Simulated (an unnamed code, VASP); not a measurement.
# Sn: VASP beside the unnamed code, part 2 of 3

Aim: how closely do two programs agree when they are given the same cell, functional and k mesh? The structure shown is the end of the unnamed-code relaxation below.

VASP 6.6.1 and the unnamed code.

So far: Set-up; the unnamed code: relaxation, r2SCAN.

## Step 3: VASP: single point, r2SCAN

Level of this step: r2SCAN; plane waves and PAW (Sn_d) (VASP).

The same cell, functional, mesh and smearing now go to VASP, with its own data sets.

Lines of VASP's logs that name or quote its potential files are left out.

Input file INCAR:

```
SYSTEM = Sn
PREC = Accurate
ENCUT = 550
EDIFF = 1E-06
NELM = 120
ISMEAR = 0
SIGMA = 0.015
LREAL = .FALSE.
ALGO = Normal
METAGGA = R2SCAN
LASPH = .TRUE.
NBANDS = 20
LORBIT = 11
LWAVE = .FALSE.
LCHARG = .FALSE.
ISIF = 2
ISYM = 2
GGA_COMPAT = .FALSE.
EFERMI = MIDGAP
LMIXTAU = .TRUE.
KPAR = 2
```

Input file POSCAR:

```
Sn
1.0
    0.0167381536      3.3000350944      3.2691871388
    3.3000350944      0.0167381536      3.2691871388
    3.3167732480      3.3167732480      0.0000000000
Sn
2
Direct
    0.5007482870      0.5007482870      0.4991724391
    0.7492517130      0.7492517130      0.7508275609
```

Input file KPOINTS:

```
Points of the shifted mesh
1728
Reciprocal
 0.0416666667  0.0416666667  0.0416666667 1
 0.0416666667  0.0416666667  0.1250000000 1
 0.0416666667  0.0416666667  0.2083333333 1
 0.0416666667  0.0416666667  0.2916666667 1
 0.0416666667  0.0416666667  0.3750000000 1
 0.0416666667  0.0416666667  0.4583333333 1
 0.0416666667  0.0416666667  0.5416666667 1
 0.0416666667  0.0416666667  0.6250000000 1
 0.0416666667  0.0416666667  0.7083333333 1
 0.0416666667  0.0416666667  0.7916666667 1
 0.0416666667  0.0416666667  0.8750000000 1
 0.0416666667  0.0416666667  0.9583333333 1
 0.0416666667  0.1250000000  0.0416666667 1
 0.0416666667  0.1250000000  0.1250000000 1
 0.0416666667  0.1250000000  0.2083333333 1
 0.0416666667  0.1250000000  0.2916666667 1
 0.0416666667  0.1250000000  0.3750000000 1
 0.0416666667  0.1250000000  0.4583333333 1
 0.0416666667  0.1250000000  0.5416666667 1
 0.0416666667  0.1250000000  0.6250000000 1
 0.0416666667  0.1250000000  0.7083333333 1
 0.0416666667  0.1250000000  0.7916666667 1
 0.0416666667  0.1250000000  0.8750000000 1
 0.0416666667  0.1250000000  0.9583333333 1
 0.0416666667  0.2083333333  0.0416666667 1
 0.0416666667  0.2083333333  0.1250000000 1
 0.0416666667  0.2083333333  0.2083333333 1
 0.0416666667  0.2083333333  0.2916666667 1
 0.0416666667  0.2083333333  0.3750000000 1
 0.0416666667  0.2083333333  0.4583333333 1
 0.0416666667  0.2083333333  0.5416666667 1
 0.0416666667  0.2083333333  0.6250000000 1
 0.0416666667  0.2083333333  0.7083333333 1
 0.0416666667  0.2083333333  0.7916666667 1
 0.0416666667  0.2083333333  0.8750000000 1
 0.0416666667  0.2083333333  0.9583333333 1
 0.0416666667  0.2916666667  0.0416666667 1
 0.0416666667  0.2916666667  0.1250000000 1
 0.0416666667  0.2916666667  0.2083333333 1
 0.0416666667  0.2916666667  0.2916666667 1
 0.0416666667  0.2916666667  0.3750000000 1
 0.0416666667  0.2916666667  0.4583333333 1
 0.0416666667  0.2916666667  0.5416666667 1
 0.0416666667  0.2916666667  0.6250000000 1
 0.0416666667  0.2916666667  0.7083333333 1
 0.0416666667  0.2916666667  0.7916666667 1
 0.0416666667  0.2916666667  0.8750000000 1
 0.0416666667  0.2916666667  0.9583333333 1
 0.0416666667  0.3750000000  0.0416666667 1
 0.0416666667  0.3750000000  0.1250000000 1
 0.0416666667  0.3750000000  0.2083333333 1
 0.0416666667  0.3750000000  0.2916666667 1
 0.0416666667  0.3750000000  0.3750000000 1
 0.0416666667  0.3750000000  0.4583333333 1
 0.0416666667  0.3750000000  0.5416666667 1
 0.0416666667  0.3750000000  0.6250000000 1
 0.0416666667  0.3750000000  0.7083333333 1
 0.0416666667  0.3750000000  0.7916666667 1
 0.0416666667  0.3750000000  0.8750000000 1
 0.0416666667  0.3750000000  0.9583333333 1
 0.0416666667  0.4583333333  0.0416666667 1
 0.0416666667  0.4583333333  0.1250000000 1
 0.0416666667  0.4583333333  0.2083333333 1
 0.0416666667  0.4583333333  0.2916666667 1
 0.0416666667  0.4583333333  0.3750000000 1
 0.0416666667  0.4583333333  0.4583333333 1
 0.0416666667  0.4583333333  0.5416666667 1
 0.0416666667  0.4583333333  0.6250000000 1
 0.0416666667  0.4583333333  0.7083333333 1
 0.0416666667  0.4583333333  0.7916666667 1
 0.0416666667  0.4583333333  0.8750000000 1
 0.0416666667  0.4583333333  0.9583333333 1
 0.0416666667  0.5416666667  0.0416666667 1
 0.0416666667  0.5416666667  0.1250000000 1
 0.0416666667  0.5416666667  0.2083333333 1
 0.0416666667  0.5416666667  0.2916666667 1
 0.0416666667  0.5416666667  0.3750000000 1
 0.0416666667  0.5416666667  0.4583333333 1
 0.0416666667  0.5416666667  0.5416666667 1
 0.0416666667  0.5416666667  0.6250000000 1
 0.0416666667  0.5416666667  0.7083333333 1
 0.0416666667  0.5416666667  0.7916666667 1
 0.0416666667  0.5416666667  0.8750000000 1
 0.0416666667  0.5416666667  0.9583333333 1
 0.0416666667  0.6250000000  0.0416666667 1
 0.0416666667  0.6250000000  0.1250000000 1
 0.0416666667  0.6250000000  0.2083333333 1
 0.0416666667  0.6250000000  0.2916666667 1
 0.0416666667  0.6250000000  0.3750000000 1
 0.0416666667  0.6250000000  0.4583333333 1
 0.0416666667  0.6250000000  0.5416666667 1
 0.0416666667  0.6250000000  0.6250000000 1
 0.0416666667  0.6250000000  0.7083333333 1
 0.0416666667  0.6250000000  0.7916666667 1
 0.0416666667  0.6250000000  0.8750000000 1
 0.0416666667  0.6250000000  0.9583333333 1
 0.0416666667  0.7083333333  0.0416666667 1
 0.0416666667  0.7083333333  0.1250000000 1
 0.0416666667  0.7083333333  0.2083333333 1
 0.0416666667  0.7083333333  0.2916666667 1
 0.0416666667  0.7083333333  0.3750000000 1
 0.0416666667  0.7083333333  0.4583333333 1
 0.0416666667  0.7083333333  0.5416666667 1
 0.0416666667  0.7083333333  0.6250000000 1
 0.0416666667  0.7083333333  0.7083333333 1
 0.0416666667  0.7083333333  0.7916666667 1
 0.0416666667  0.7083333333  0.8750000000 1
 0.0416666667  0.7083333333  0.9583333333 1
 0.0416666667  0.7916666667  0.0416666667 1
 0.0416666667  0.7916666667  0.1250000000 1
 0.0416666667  0.7916666667  0.2083333333 1
 0.0416666667  0.7916666667  0.2916666667 1
[... 1390 lines left out ...]
 0.8750000000  0.4583333333  0.1250000000 1
 0.8750000000  0.4583333333  0.2083333333 1
 0.8750000000  0.4583333333  0.2916666667 1
 0.8750000000  0.4583333333  0.3750000000 1
 0.8750000000  0.4583333333  0.4583333333 1
 0.8750000000  0.4583333333  0.5416666667 1
 0.8750000000  0.4583333333  0.6250000000 1
 0.8750000000  0.4583333333  0.7083333333 1
 0.8750000000  0.4583333333  0.7916666667 1
 0.8750000000  0.4583333333  0.8750000000 1
 0.8750000000  0.4583333333  0.9583333333 1
 0.8750000000  0.5416666667  0.0416666667 1
 0.8750000000  0.5416666667  0.1250000000 1
 0.8750000000  0.5416666667  0.2083333333 1
 0.8750000000  0.5416666667  0.2916666667 1
 0.8750000000  0.5416666667  0.3750000000 1
 0.8750000000  0.5416666667  0.4583333333 1
 0.8750000000  0.5416666667  0.5416666667 1
 0.8750000000  0.5416666667  0.6250000000 1
 0.8750000000  0.5416666667  0.7083333333 1
 0.8750000000  0.5416666667  0.7916666667 1
 0.8750000000  0.5416666667  0.8750000000 1
 0.8750000000  0.5416666667  0.9583333333 1
 0.8750000000  0.6250000000  0.0416666667 1
 0.8750000000  0.6250000000  0.1250000000 1
 0.8750000000  0.6250000000  0.2083333333 1
 0.8750000000  0.6250000000  0.2916666667 1
 0.8750000000  0.6250000000  0.3750000000 1
 0.8750000000  0.6250000000  0.4583333333 1
 0.8750000000  0.6250000000  0.5416666667 1
 0.8750000000  0.6250000000  0.6250000000 1
 0.8750000000  0.6250000000  0.7083333333 1
 0.8750000000  0.6250000000  0.7916666667 1
 0.8750000000  0.6250000000  0.8750000000 1
 0.8750000000  0.6250000000  0.9583333333 1
 0.8750000000  0.7083333333  0.0416666667 1
 0.8750000000  0.7083333333  0.1250000000 1
 0.8750000000  0.7083333333  0.2083333333 1
 0.8750000000  0.7083333333  0.2916666667 1
 0.8750000000  0.7083333333  0.3750000000 1
 0.8750000000  0.7083333333  0.4583333333 1
 0.8750000000  0.7083333333  0.5416666667 1
 0.8750000000  0.7083333333  0.6250000000 1
 0.8750000000  0.7083333333  0.7083333333 1
 0.8750000000  0.7083333333  0.7916666667 1
 0.8750000000  0.7083333333  0.8750000000 1
 0.8750000000  0.7083333333  0.9583333333 1
 0.8750000000  0.7916666667  0.0416666667 1
 0.8750000000  0.7916666667  0.1250000000 1
 0.8750000000  0.7916666667  0.2083333333 1
 0.8750000000  0.7916666667  0.2916666667 1
 0.8750000000  0.7916666667  0.3750000000 1
 0.8750000000  0.7916666667  0.4583333333 1
 0.8750000000  0.7916666667  0.5416666667 1
 0.8750000000  0.7916666667  0.6250000000 1
 0.8750000000  0.7916666667  0.7083333333 1
 0.8750000000  0.7916666667  0.7916666667 1
 0.8750000000  0.7916666667  0.8750000000 1
 0.8750000000  0.7916666667  0.9583333333 1
 0.8750000000  0.8750000000  0.0416666667 1
 0.8750000000  0.8750000000  0.1250000000 1
 0.8750000000  0.8750000000  0.2083333333 1
 0.8750000000  0.8750000000  0.2916666667 1
 0.8750000000  0.8750000000  0.3750000000 1
 0.8750000000  0.8750000000  0.4583333333 1
 0.8750000000  0.8750000000  0.5416666667 1
 0.8750000000  0.8750000000  0.6250000000 1
 0.8750000000  0.8750000000  0.7083333333 1
 0.8750000000  0.8750000000  0.7916666667 1
 0.8750000000  0.8750000000  0.8750000000 1
 0.8750000000  0.8750000000  0.9583333333 1
 0.8750000000  0.9583333333  0.0416666667 1
 0.8750000000  0.9583333333  0.1250000000 1
 0.8750000000  0.9583333333  0.2083333333 1
 0.8750000000  0.9583333333  0.2916666667 1
 0.8750000000  0.9583333333  0.3750000000 1
 0.8750000000  0.9583333333  0.4583333333 1
 0.8750000000  0.9583333333  0.5416666667 1
 0.8750000000  0.9583333333  0.6250000000 1
 0.8750000000  0.9583333333  0.7083333333 1
 0.8750000000  0.9583333333  0.7916666667 1
 0.8750000000  0.9583333333  0.8750000000 1
 0.8750000000  0.9583333333  0.9583333333 1
 0.9583333333  0.0416666667  0.0416666667 1
 0.9583333333  0.0416666667  0.1250000000 1
 0.9583333333  0.0416666667  0.2083333333 1
 0.9583333333  0.0416666667  0.2916666667 1
 0.9583333333  0.0416666667  0.3750000000 1
 0.9583333333  0.0416666667  0.4583333333 1
 0.9583333333  0.0416666667  0.5416666667 1
 0.9583333333  0.0416666667  0.6250000000 1
 0.9583333333  0.0416666667  0.7083333333 1
 0.9583333333  0.0416666667  0.7916666667 1
 0.9583333333  0.0416666667  0.8750000000 1
 0.9583333333  0.0416666667  0.9583333333 1
 0.9583333333  0.1250000000  0.0416666667 1
 0.9583333333  0.1250000000  0.1250000000 1
 0.9583333333  0.1250000000  0.2083333333 1
 0.9583333333  0.1250000000  0.2916666667 1
 0.9583333333  0.1250000000  0.3750000000 1
 0.9583333333  0.1250000000  0.4583333333 1
 0.9583333333  0.1250000000  0.5416666667 1
 0.9583333333  0.1250000000  0.6250000000 1
 0.9583333333  0.1250000000  0.7083333333 1
 0.9583333333  0.1250000000  0.7916666667 1
 0.9583333333  0.1250000000  0.8750000000 1
 0.9583333333  0.1250000000  0.9583333333 1
 0.9583333333  0.2083333333  0.0416666667 1
 0.9583333333  0.2083333333  0.1250000000 1
 0.9583333333  0.2083333333  0.2083333333 1
 0.9583333333  0.2083333333  0.2916666667 1
 0.9583333333  0.2083333333  0.3750000000 1
 0.9583333333  0.2083333333  0.4583333333 1
 0.9583333333  0.2083333333  0.5416666667 1
 0.9583333333  0.2083333333  0.6250000000 1
 0.9583333333  0.2083333333  0.7083333333 1
 0.9583333333  0.2083333333  0.7916666667 1
 0.9583333333  0.2083333333  0.8750000000 1
 0.9583333333  0.2083333333  0.9583333333 1
 0.9583333333  0.2916666667  0.0416666667 1
 0.9583333333  0.2916666667  0.1250000000 1
 0.9583333333  0.2916666667  0.2083333333 1
 0.9583333333  0.2916666667  0.2916666667 1
 0.9583333333  0.2916666667  0.3750000000 1
 0.9583333333  0.2916666667  0.4583333333 1
 0.9583333333  0.2916666667  0.5416666667 1
 0.9583333333  0.2916666667  0.6250000000 1
 0.9583333333  0.2916666667  0.7083333333 1
 0.9583333333  0.2916666667  0.7916666667 1
 0.9583333333  0.2916666667  0.8750000000 1
 0.9583333333  0.2916666667  0.9583333333 1
 0.9583333333  0.3750000000  0.0416666667 1
 0.9583333333  0.3750000000  0.1250000000 1
 0.9583333333  0.3750000000  0.2083333333 1
 0.9583333333  0.3750000000  0.2916666667 1
 0.9583333333  0.3750000000  0.3750000000 1
 0.9583333333  0.3750000000  0.4583333333 1
 0.9583333333  0.3750000000  0.5416666667 1
 0.9583333333  0.3750000000  0.6250000000 1
 0.9583333333  0.3750000000  0.7083333333 1
 0.9583333333  0.3750000000  0.7916666667 1
 0.9583333333  0.3750000000  0.8750000000 1
 0.9583333333  0.3750000000  0.9583333333 1
 0.9583333333  0.4583333333  0.0416666667 1
 0.9583333333  0.4583333333  0.1250000000 1
 0.9583333333  0.4583333333  0.2083333333 1
 0.9583333333  0.4583333333  0.2916666667 1
 0.9583333333  0.4583333333  0.3750000000 1
 0.9583333333  0.4583333333  0.4583333333 1
 0.9583333333  0.4583333333  0.5416666667 1
 0.9583333333  0.4583333333  0.6250000000 1
 0.9583333333  0.4583333333  0.7083333333 1
 0.9583333333  0.4583333333  0.7916666667 1
 0.9583333333  0.4583333333  0.8750000000 1
 0.9583333333  0.4583333333  0.9583333333 1
 0.9583333333  0.5416666667  0.0416666667 1
 0.9583333333  0.5416666667  0.1250000000 1
 0.9583333333  0.5416666667  0.2083333333 1
 0.9583333333  0.5416666667  0.2916666667 1
 0.9583333333  0.5416666667  0.3750000000 1
 0.9583333333  0.5416666667  0.4583333333 1
 0.9583333333  0.5416666667  0.5416666667 1
 0.9583333333  0.5416666667  0.6250000000 1
 0.9583333333  0.5416666667  0.7083333333 1
 0.9583333333  0.5416666667  0.7916666667 1
 0.9583333333  0.5416666667  0.8750000000 1
 0.9583333333  0.5416666667  0.9583333333 1
 0.9583333333  0.6250000000  0.0416666667 1
 0.9583333333  0.6250000000  0.1250000000 1
 0.9583333333  0.6250000000  0.2083333333 1
 0.9583333333  0.6250000000  0.2916666667 1
 0.9583333333  0.6250000000  0.3750000000 1
 0.9583333333  0.6250000000  0.4583333333 1
 0.9583333333  0.6250000000  0.5416666667 1
 0.9583333333  0.6250000000  0.6250000000 1
 0.9583333333  0.6250000000  0.7083333333 1
 0.9583333333  0.6250000000  0.7916666667 1
 0.9583333333  0.6250000000  0.8750000000 1
 0.9583333333  0.6250000000  0.9583333333 1
 0.9583333333  0.7083333333  0.0416666667 1
 0.9583333333  0.7083333333  0.1250000000 1
 0.9583333333  0.7083333333  0.2083333333 1
 0.9583333333  0.7083333333  0.2916666667 1
 0.9583333333  0.7083333333  0.3750000000 1
 0.9583333333  0.7083333333  0.4583333333 1
 0.9583333333  0.7083333333  0.5416666667 1
 0.9583333333  0.7083333333  0.6250000000 1
 0.9583333333  0.7083333333  0.7083333333 1
 0.9583333333  0.7083333333  0.7916666667 1
 0.9583333333  0.7083333333  0.8750000000 1
 0.9583333333  0.7083333333  0.9583333333 1
 0.9583333333  0.7916666667  0.0416666667 1
 0.9583333333  0.7916666667  0.1250000000 1
 0.9583333333  0.7916666667  0.2083333333 1
 0.9583333333  0.7916666667  0.2916666667 1
 0.9583333333  0.7916666667  0.3750000000 1
 0.9583333333  0.7916666667  0.4583333333 1
 0.9583333333  0.7916666667  0.5416666667 1
 0.9583333333  0.7916666667  0.6250000000 1
 0.9583333333  0.7916666667  0.7083333333 1
 0.9583333333  0.7916666667  0.7916666667 1
 0.9583333333  0.7916666667  0.8750000000 1
 0.9583333333  0.7916666667  0.9583333333 1
 0.9583333333  0.8750000000  0.0416666667 1
 0.9583333333  0.8750000000  0.1250000000 1
 0.9583333333  0.8750000000  0.2083333333 1
 0.9583333333  0.8750000000  0.2916666667 1
 0.9583333333  0.8750000000  0.3750000000 1
 0.9583333333  0.8750000000  0.4583333333 1
 0.9583333333  0.8750000000  0.5416666667 1
 0.9583333333  0.8750000000  0.6250000000 1
 0.9583333333  0.8750000000  0.7083333333 1
 0.9583333333  0.8750000000  0.7916666667 1
 0.9583333333  0.8750000000  0.8750000000 1
 0.9583333333  0.8750000000  0.9583333333 1
 0.9583333333  0.9583333333  0.0416666667 1
 0.9583333333  0.9583333333  0.1250000000 1
 0.9583333333  0.9583333333  0.2083333333 1
 0.9583333333  0.9583333333  0.2916666667 1
 0.9583333333  0.9583333333  0.3750000000 1
 0.9583333333  0.9583333333  0.4583333333 1
 0.9583333333  0.9583333333  0.5416666667 1
 0.9583333333  0.9583333333  0.6250000000 1
 0.9583333333  0.9583333333  0.7083333333 1
 0.9583333333  0.9583333333  0.7916666667 1
 0.9583333333  0.9583333333  0.8750000000 1
 0.9583333333  0.9583333333  0.9583333333 1
```

The projector-augmented-wave data sets are Sn_d (PBE family, release 64).

Launch:

```
$ mpirun -np 2 vasp_std
```

Log:

```text
[banner, memory and clock lines left out]
running    2 mpi-ranks, on    1 nodes
 distrk:  each k-point on    1 cores,    2 groups
 distr:  one band on    1 cores,    1 groups

 POSCAR found type information on POSCAR Sn
 POSCAR found :  1 types and       2 ions
|                                                                             |
|               ----> ADVICE to this user running VASP <----                  |
|                                                                             |
|     You enforced a specific xc type in the INCAR file but a different       |
|     [... a line on the potential file left out ...]
|     I HOPE YOU KNOW WHAT YOU ARE DOING!                                     |
|                                                                             |

 LDA part: xc-table for (None), standard interpolation
 POSCAR, INCAR and KPOINTS ok, starting setup
 FFT: planning ... GRIDC
 FFT: planning ... GRID_SOFT
 FFT: planning ... GRID
 WAVECAR not read
 entering main loop
       N       E                     dE             d eps       ncg     rms          rms(c)
DAV:   1     0.187056021392E+03    0.18706E+03   -0.15854E+04 69488   0.213E+03
DAV:   2    -0.286891868758E+02   -0.21575E+03   -0.21185E+03 69256   0.465E+02
DAV:   3    -0.528866332412E+02   -0.24197E+02   -0.24045E+02 78824   0.150E+02
DAV:   4    -0.536904216915E+02   -0.80379E+00   -0.80333E+00 78600   0.305E+01
DAV:   5    -0.537213726154E+02   -0.30951E-01   -0.30950E-01100596   0.572E+00    0.466E+00
DAV:   6    -0.496265466114E+02    0.40948E+01   -0.13591E+00 73456   0.197E+01    0.225E+00
DAV:   7    -0.490024342953E+02    0.62411E+00   -0.46780E-01 71172   0.809E+00    0.862E-01
DAV:   8    -0.495588872569E+02   -0.55645E+00   -0.36021E-01 69252   0.540E+00    0.393E-01
DAV:   9    -0.494847325053E+02    0.74155E-01   -0.23716E-02 76808   0.131E+00    0.254E-01
DAV:  10    -0.494818904858E+02    0.28420E-02   -0.39693E-03 71524   0.608E-01    0.217E-01
DAV:  11    -0.494867049759E+02   -0.48145E-02   -0.46670E-03 72336   0.749E-01    0.349E-02
DAV:  12    -0.494936945355E+02   -0.69896E-02   -0.27099E-03 69452   0.560E-01    0.216E-02
DAV:  13    -0.494944895172E+02   -0.79498E-03   -0.17528E-04 80260   0.117E-01    0.130E-02
DAV:  14    -0.494954554149E+02   -0.96590E-03   -0.34680E-04 69628   0.198E-01    0.452E-03
DAV:  15    -0.494954871458E+02   -0.31731E-04   -0.38032E-05 71444   0.638E-02    0.210E-03
DAV:  16    -0.494954868281E+02    0.31764E-06   -0.93696E-06 56552   0.327E-02
   1 F= -.49495487E+02 E0= -.49495487E+02  d E =-.107291E-11
```

Hardware: 2 MPI ranks of Intel Xeon Platinum 8259CL at 2.50GHz (Skylake/Cascade Lake), shared host.

(Continued in part 3 of 3.)

[Lines on the potential files, build, host, timing and source positions are cut from VASP's logs without a mark.]

[Logs are printed without paths, hosts, clocks, repeated set-up lines and the standing remarks that a program may print on its own settings, such as how far it seeks lower states.]

[Hosts, paths, dates, database ids (printed as entryN), source tags and the programs' standing remarks are cut or masked in the printed files.]

[VASP runs that did not converge can be left out without a line of their own.]
